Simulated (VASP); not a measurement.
## Lu7Zn8 (a cell with a defect): single point with PBE

Crystal: Lu7Zn8 (a cell with a defect).

```
CELL_PARAMETERS angstrom
7.08098 0.00000 0.00000
0.00000 7.08098 0.00000
0.00000 0.00000 7.08098
ATOMIC_POSITIONS crystal
Lu 0.99092 0.98564 0.00052
Lu 0.03112 0.98444 0.50069
Lu 0.98912 0.50288 0.50077
Lu 0.50970 0.01495 0.00061
Lu 0.46980 0.01613 0.50036
Lu 0.75030 0.50032 0.00056
Lu 0.51151 0.49775 0.50044
Zn 0.22818 0.26232 0.23777
Zn 0.22870 0.26222 0.76331
Zn 0.27191 0.73828 0.23776
Zn 0.27239 0.73836 0.76333
Zn 0.76396 0.20940 0.29004
Zn 0.76367 0.20935 0.71108
Zn 0.73714 0.79121 0.29009
Zn 0.73686 0.79123 0.71105
```

```yaml
Program: VASP 6.6.1
Task: single point
Functional: PBE
Potentials_or_basis: VASP PAW PBE potentials, release 64 (Lu, Zn)
Cutoff: 520 eV
k_mesh: 2 × 2 × 2
Occupations: gaussian, width 0.1 eV
Spin: no spin polarisation
```

* Pressure: -2.8 GPa
* Largest force: 0.034 eV/Å
* Band gap on the k mesh: none (metal or under the smearing width)

Forces on the atoms (eV/Å):
```
Lu   0.004  0.001  0.000
Lu   0.031 -0.001  0.001
Lu   0.009  0.003  0.000
Lu  -0.003 -0.001  0.000
Lu  -0.034  0.001  0.000
Lu   0.000  0.000  0.000
Lu  -0.009 -0.004  0.000
Zn   0.007  0.003 -0.003
Zn   0.006  0.003  0.003
Zn  -0.006 -0.003 -0.003
Zn  -0.006 -0.003  0.003
Zn   0.002  0.013 -0.011
Zn   0.003  0.013  0.011
Zn  -0.002 -0.013 -0.012
Zn  -0.002 -0.012  0.011
```

Stress tensor (GPa, compression positive):
```
-1.64 -0.08  0.00
-0.08 -3.20  0.00
 0.00  0.00 -3.47
```

Levels at points of the mesh, in eV from the Fermi level:
```
           k point  band 132  band 133  band 134  band 135  band 136  band 137  band 138  band 139
(0.00, 0.00, 0.00)     -0.67     -0.63     -0.61     -0.51     -0.29     -0.21      0.06      0.20
(0.50, 0.00, 0.00)     -0.73     -0.71     -0.69     -0.52      0.39      0.42      0.61      0.82
(0.00, 0.50, 0.00)     -0.94     -0.60     -0.47     -0.44      0.34      0.41      0.54      0.76
(0.00, 0.00, 0.50)     -0.99     -0.60     -0.47     -0.45      0.38      0.43      0.52      0.76
(0.50, 0.50, 0.00)     -0.47     -0.33     -0.28     -0.20     -0.16     -0.05      0.27      0.28
(0.00, 0.50, 0.50)     -0.61     -0.61     -0.39     -0.22      0.03      0.07      0.10      0.77
(0.50, 0.00, 0.50)     -0.48     -0.36     -0.26     -0.20     -0.08      0.05      0.21      0.26
(0.50, 0.50, 0.50)     -0.12     -0.09      0.00      0.12      0.20      0.30      0.31      0.39
```

Run time: 15 min on 1 thread of AMD EPYC 9R14 (Zen 4), with other jobs on the host, peak memory 0.53 GiB.

Caveat: the k mesh is coarse (spacing up to 0.44 Å⁻¹), so the values aren't converged. The run has no spin-orbit coupling, so splittings on Lu are missing.
